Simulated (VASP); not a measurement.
# MnSe in VASP: further runs

Runs on MnSe. Level: r2SCAN. Tasks: single point.

Program: VASP 6.6.1. These are calculated values, not measurements. Logs are shortened: lines on timing, memory, paths and dates and some standing lists are left out, and cuts for length are marked.

### 1 The cell of the first run

It takes space group F-43m (No. 216, cubic). The conventional cell has a = 5.354 Å, b = 5.354 Å, c = 5.354 Å, α = 90.00°, β = 90.00°, γ = 90.00°. Mn (site symmetry -43m) has 4 Se at 2.32 Å within 3.1 Å. Se (site symmetry -43m) has 4 Mn at 2.32 Å within 3.1 Å.

### 2 Single point, r2SCAN, collinear spin, ferromagnetic start (strain -0.080 along x and y, -0.080 along z)

POSCAR reads:

```
MnSe
1.0
    0.0000000000      2.6772000000      2.6772000000
    2.6772000000      0.0000000000      2.6772000000
    2.6772000000      2.6772000000      0.0000000000
Mn Se
1 1
Direct
    0.0000000000      0.0000000000      0.0000000000
    0.7500000000      0.7500000000      0.7500000000
```

INCAR.step1 reads:

```
PREC = Accurate ; ENCUT = 520
ISMEAR = 0 ; SIGMA = 0.05
LREAL = False ; LASPH = True
NELM = 150 ; ISPIN = 2
MAGMOM = 4.8 0 ; LMAXMIX = 4
NBANDS = 20 ; GGA = PE
ALGO = Normal ; EDIFF = 1E-4
LWAVE = True ; LCHARG = False
```

INCAR.step2 reads:

```
PREC = Accurate ; ENCUT = 520
EDIFF = 1E-7 ; ISMEAR = 0
SIGMA = 0.05 ; LREAL = False
LASPH = True ; NELM = 150
ALGO = Normal ; ISIF = 2
LWAVE = False ; LCHARG = False
ISPIN = 2 ; MAGMOM = 4.8 0
LORBIT = 11 ; LMAXMIX = 4
METAGGA = R2SCAN ; LMIXTAU = True
NBANDS = 20 ; ISTART = 1
```

KPOINTS reads:

```
regular mesh
0
Gamma
  10 10 10
```

Potentials or basis: VASP PAW PBE potentials, release 64 (Mn_pv, Se).

The run is started by

```console
$ cat potpaw_PBE.64/Mn_pv/POTCAR potpaw_PBE.64/Se/POTCAR > POTCAR
$ cp INCAR.step1 INCAR
$ mpirun -np 1 vasp_std > vasp.out
$ cp INCAR.step2 INCAR
$ mpirun -np 1 vasp_std > vasp.out
```

OUTCAR:

```text
PREC = Accurate
   ENCUT = 520
   EDIFF = 1E-7
   ISMEAR = 0
   LREAL = False
   LASPH = True
   NELM = 150
   ISIF = 2
   ISPIN = 2
   LORBIT = 11
   METAGGA = R2SCAN
   ISTART = 1

 ion  position               nearest neighbor table
   1  0.000  0.000  0.000-   2 2.32   2 2.32   2 2.32   2 2.32
   2  0.750  0.750  0.750-   1 2.32   1 2.32   1 2.32   1 2.32

  LATTYP: Found a face centered cubic cell.
 ALAT       =     5.3544000000

  Lattice vectors:

 A1 = (   0.0000000000,   2.6772000000,   2.6772000000)
 A2 = (   2.6772000000,   0.0000000000,   2.6772000000)
 A3 = (   2.6772000000,   2.6772000000,   0.0000000000)

Analysis of symmetry for initial positions (statically):
=====================================================================
 Subroutine PRICEL returns:
 Original cell was already a primitive cell.

 Routine SETGRP: Setting up the symmetry group for a
 face centered cubic supercell.

 Subroutine GETGRP returns: Found 24 space group operations
 (whereof 24 operations were pure point group operations)
 out of a pool of 48 trial point group operations.

The static configuration has the point symmetry T_d .

Analysis of symmetry for dynamics (positions and initial velocities):
=====================================================================
 Subroutine PRICEL returns:
 Original cell was already a primitive cell.

 Routine SETGRP: Setting up the symmetry group for a
 face centered cubic supercell.

 Subroutine GETGRP returns: Found 24 space group operations
 (whereof 24 operations were pure point group operations)
 out of a pool of 48 trial point group operations.

The dynamic configuration has the point symmetry T_d .

Analysis of structural, dynamic, and magnetic symmetry:
=====================================================================
 Subroutine PRICEL returns:
 Original cell was already a primitive cell.

 Routine SETGRP: Setting up the symmetry group for a
 face centered cubic supercell.

 Subroutine GETGRP returns: Found 24 space group operations
 (whereof 24 operations were pure point group operations)
 out of a pool of 48 trial point group operations.

The overall configuration has the point symmetry T_d .

 Subroutine INISYM returns: Found 24 space group operations
 (whereof 24 operations are pure point group operations),
 and found     1 'primitive' translations

----------------------------------------------------------------------------------------

                                     Primitive cell

  volume of cell :      38.3771

  direct lattice vectors                    reciprocal lattice vectors
     0.000000000  2.677200000  2.677200000    -0.186762289  0.186762289  0.186762289
     2.677200000  0.000000000  2.677200000     0.186762289 -0.186762289  0.186762289
     2.677200000  2.677200000  0.000000000     0.186762289  0.186762289 -0.186762289

  length of vectors
     3.786132549  3.786132549  3.786132549     0.323481773  0.323481773  0.323481773

  position of ions in fractional coordinates (direct lattice)
     0.000000000  0.000000000  0.000000000
     0.750000000  0.750000000  0.750000000

  ion indices of the primitive-cell ions
   primitive index   ion index
                 1           1
                 2           2

----------------------------------------------------------------------------------------

 KPOINTS: regular mesh

Automatic generation of k-mesh.
 Grid dimensions read from file:
 generate k-points for:   10   10   10

 Generating k-lattice:

  Cartesian coordinates                     Fractional coordinates (reciprocal lattice)
    -0.018676229  0.018676229  0.018676229     0.100000000  0.000000000  0.000000000
     0.018676229 -0.018676229  0.018676229     0.000000000  0.100000000  0.000000000
     0.018676229  0.018676229 -0.018676229     0.000000000  0.000000000  0.100000000

  Length of vectors
     0.032348177  0.032348177  0.032348177

  Shift w.r.t. Gamma in fractional coordinates (k-lattice)
     0.000000000  0.000000000  0.000000000

 Subroutine IBZKPT returns following result:
 ===========================================

 Found     47 irreducible k-points:

 Following reciprocal coordinates:
            Coordinates               Weight
  0.000000  0.000000  0.000000      1.000000
  0.100000  0.000000  0.000000      8.000000
  0.200000  0.000000  0.000000      8.000000
  0.300000  0.000000  0.000000      8.000000
  0.400000  0.000000  0.000000      8.000000
  0.500000  0.000000  0.000000      4.000000
[... 16 lines left out ...]
  0.300000  0.300000  0.000000      6.000000
  0.400000  0.300000  0.000000     24.000000
 [... further k-points ...]
   k-points           NKPTS =     47   k-points in BZ     NKDIM =     47   number of bands    NBANDS=     20
   number of dos      NEDOS =    301   number of ions     NIONS =      2
   total plane-waves  NPLWV =  21952
   dimension x,y,z NGX =    28 NGY =   28 NGZ =   28
   dimension x,y,z NGXF=    56 NGYF=   56 NGZF=   56
   ions per type =               1   1
   NGX,Y,Z   is equivalent  to a cutoff of  12.29, 12.29, 12.29 a.u.
   NGXF,Y,Z  is equivalent  to a cutoff of  24.59, 24.59, 24.59 a.u.
 SYSTEM =  unknown system
   PREC   = accura    normal or accurate (medium, high low for compatibility)
   ISTART =      1    job   : 0-new  1-cont  2-samecut
   ICHARG =      0    charge: 1-file 2-atom 10-const
   ISPIN  =      2    spin polarized calculation?
   LNONCOLLINEAR =      F non collinear calculations
   LSORBIT =      F    spin-orbit coupling
   LASPH  =      T    aspherical Exc in radial PAW
   ENCUT  =  520.0 eV  38.22 Ry    6.18 a.u.   7.04  7.04  7.04*2*pi/ulx,y,z
   NELM   =    150;   NELMIN=  2; NELMDL=  0     # of ELM steps
   EDIFF  = 0.1E-06   stopping-criterion for ELM
   LREAL  =      F    real-space projection
   EDIFFG = 0.1E-05   stopping-criterion for IOM
   NSW    =      0    number of steps for IOM
   IBRION =     -1    ionic relax: 0-MD 1-quasi-New 2-CG
   NFREE  =      0    steps in history (QN), initial steepest desc. (CG)
   ISIF   =      2    stress and relaxation
   ISYM   =      2    0-nonsym 1-usesym 2-fastsym
   POTIM  = 0.5000    time-step for ionic-motion
   TEBEG  =    0.0;   TEEND  =   0.0 temperature during run
   PSTRESS=    0.0 pullay stress
   NELECT =      19.0000    total number of electrons
   NUPDOWN=      -1.0000    fix difference up-down
   EMIN   =  10.00;   EMAX   =-10.00  energy-range for DOS
   EFERMI =   0.00;   METHOD = LEGACY
   ISMEAR =     0;   SIGMA  =   0.05  broadening in eV -4-tet -1-fermi 0-gaus
   EFERMI_NEDOS =   21; number of points for ismear=-14 and -15
   IALGO  =     38    algorithm
   IMIX   =      4    mixing-type and parameters
     AMIX     =   0.40;   BMIX     =  1.00
     AMIX_MAG =   1.60;   BMIX_MAG =  1.00
  volume/ion in A,a.u.               =      19.19       129.49
  Fermi-wavevector in a.u.,A,eV,Ry     =   1.295096  2.447376 22.820685  1.677273
  Thomas-Fermi vector in A             =   2.426637
   LORBIT       =     11    0 simple, 1 ext, 2 COOP (PROOUT), +10 PAW based schemes
   METAGGA = R2SCAN    functional components
   LHFCALC =     F    Hartree Fock is set to
   AEXX    =    0.0000 exact exchange contribution
   IVDW    =     0    specifies the selected vdW correction
   LEPSILON=     F    determine dielectric tensor
   LRPA    =     F    only Hartree local field effects (RPA)
 spin polarized calculation
 Gauss-broadening in eV      SIGMA  =   0.05
  energy-cutoff  :      520.00
  volume of cell :       38.38
 maximum number of plane-waves:      1056
   NGX = 15   NGY = 15   NGZ = 15

 number of electron      19.0000017 magnetization       4.4871247

 Free energy of the ion-electron system (eV)
  ---------------------------------------------------
  ext. energy  EPLUGINS =         0.00000000
  ---------------------------------------------------
  free energy    TOTEN  =       -29.94740718 eV

  energy without entropy =      -29.94648224  energy(sigma->0) =      -29.94694471

 E-fermi :   5.9514     XC(G=0): -10.9289

 val. band max:        5.9261077255   @ k =  -0.4000   0.4000   0.2000
 cond. band min:       5.9727624929   @ k =  -0.4000   0.3000   0.0000
 fundamental gap:      0.0466547674
 Fermi energy:         5.9513740189

 spin component 1

 k-point     1 :       0.0000    0.0000    0.0000
  band No.  band energies     occupation
      1     -47.0209      1.00000
      2     -47.0209      1.00000
      3     -47.0207      1.00000
      4      -9.9608      1.00000
      5       0.1267      1.00000
      6       0.1267      1.00000
[... 12 lines left out ...]
     19      18.5772      0.00000
     20      19.2517      0.00000
[... 507 lines left out ...]
 k-point    24 :       0.4000    0.3000    0.0000
  band No.  band energies     occupation
      1     -47.0279      1.00000
      2     -47.0237      1.00000
      3     -47.0234      1.00000
      4      -8.8841      1.00000
      5      -0.9953      1.00000
      6       0.6309      1.00000
[... 12 lines left out ...]
     19      22.4173      0.00000
     20      23.7200      0.00000

 [... further k-points ...]

 spin component 2

 k-point     1 :       0.0000    0.0000    0.0000
  band No.  band energies     occupation
      1     -41.4391      1.00000
      2     -41.4391      1.00000
      3     -41.4389      1.00000
      4      -9.6978      1.00000
      5       2.0428      1.00000
      6       2.0428      1.00000
[... 12 lines left out ...]
     19      19.5865      0.00000
     20      20.2931      0.00000
[... 507 lines left out ...]
 k-point    24 :       0.4000    0.3000    0.0000
  band No.  band energies     occupation
      1     -41.4503      1.00000
      2     -41.4435      1.00000
      3     -41.4430      1.00000
      4      -8.6563      1.00000
      5       0.0578      1.00000
      6       1.8844      1.00000
[... 12 lines left out ...]
     19      23.4195      0.00000
     20      24.6566      0.00000

 [... further k-points ...]

------------------------ aborting loop because EDIFF is reached ----------------------------------------

  FORCE on cell =-STRESS in cart. coord.  units (eV):
  Direction    XX          YY          ZZ          XY          YZ          ZX
  --------------------------------------------------------------------------------------
  -------------------------------------------------------------------------------------
  Total        5.8705804      5.8705804      5.8705804     -0.0000000      0.0000000      0.0000000
  in kB      245.0863825    245.0863825    245.0863825     -0.0000000      0.0000000      0.0000000
  external PRESSURE =     245.0863825 kB  Pullay stress =       0.0000000 kB

 VOLUME and BASIS-vectors are now :
 -----------------------------------------------------------------------------
  energy-cutoff  :      520.00
  volume of cell :       38.38
      direct lattice vectors                 reciprocal lattice vectors
     0.000000000  2.677200000  2.677200000    -0.186762289  0.186762289  0.186762289
     2.677200000  0.000000000  2.677200000     0.186762289 -0.186762289  0.186762289
     2.677200000  2.677200000  0.000000000     0.186762289  0.186762289 -0.186762289

 POSITION                                       TOTAL-FORCE (eV/Angst)
 -----------------------------------------------------------------------------------
      0.00000      0.00000      0.00000         0.000000     -0.000000      0.000000
      4.01580      4.01580      4.01580        -0.000000      0.000000     -0.000000
 -----------------------------------------------------------------------------------
    total drift:                               -0.000008     -0.000008     -0.000008

  FREE ENERGIE OF THE ION-ELECTRON SYSTEM (eV)
  ---------------------------------------------------
  free  energy   TOTEN  =       -29.9474071805 eV

  energy  without entropy=      -29.9464822369  energy(sigma->0) =      -29.94694471

 total charge

# of ion       s       p       d       tot
------------------------------------------
    1        0.344   6.320   5.017  11.681
    2        1.436   2.628   0.070   4.135
--------------------------------------------------
tot          1.780   8.948   5.088  15.816

 magnetization (x)

# of ion       s       p       d       tot
------------------------------------------
    1        0.055   0.089   3.932   4.076
    2        0.009   0.008   0.037   0.054
--------------------------------------------------
tot          0.065   0.097   3.968   4.130
```

It took 3.2 min on 1 thread of AMD EPYC 9R45 (Zen 5), shared host; peak memory 0.19 GiB.

What came out:

* Free energy: -29.9474 eV
* Pressure: 24.5 GPa
* Net moment: 4.49 μB per cell
* Site moments: Mn +4.08; Se +0.05 μB
* Valence electrons inside the program's atomic spheres: Mn 11.68; Se 4.13

Caveat: the cell differs from its parent crystal (strain -0.080 along x and y, -0.080 along z); the cell stands under pressure; the PAW data sets were made with another functional, which shifts forces and pressure a little; a cell with one magnetic atom can't hold antiferromagnetic order, which such compounds often take; semilocal functionals often make such compounds metallic where correlation or magnetic order opens a gap, which also shifts bond lengths.

[end of part 1 of 2]
